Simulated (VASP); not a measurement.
A run of VASP 6.6.1:

INCAR

```
PREC = Accurate ; ENCUT = 520
EDIFF = 1E-7 ; ISMEAR = -1
SIGMA = 0.05 ; LREAL = F
LASPH = T ; NELM = 60
ALGO = Normal ; ISIF = 2
LWAVE = F ; LCHARG = F
GGA = PE ; NBANDS = 24
```

KPOINTS

```
regular mesh
0
Gamma
  9 9 9
```

POSCAR

```
SrSi3Au
1.0
   -2.2138102000      2.2138102000      4.9548504900
    2.2138102000     -2.2138102000      4.9548504900
    2.2138102000      2.2138102000     -4.9548504900
Au Sr Si
1 1 3
Direct
    0.6376490000      0.6429750000      0.0091360000
    0.9933750000      0.9982540000     -0.0107240000
    0.7533450000      0.2442930000      0.4958720000
    0.2579270000      0.7527780000      0.4951540000
    0.3772820000      0.3676070000     -0.0106630000
```

Potentials or basis: VASP PAW PBE potentials, release 64 (Au, Sr_sv, Si).

Command:

```console
$ cat potpaw_PBE.64/Au/POTCAR potpaw_PBE.64/Sr_sv/POTCAR potpaw_PBE.64/Si/POTCAR > POTCAR
$ mpirun -np 1 vasp_std > vasp.out
```

Hardware: 1 thread of Intel(R) Xeon(R) Platinum 8488C (Sapphire Rapids) (shared host).

Problem. How long does it take, and how much memory?

Solution. Wall time 16 min on 1 thread of Intel(R) Xeon(R) Platinum 8488C (Sapphire Rapids), on a shared host, peak memory 0.99 GiB. Counts: scf iterations 14, k points 365.
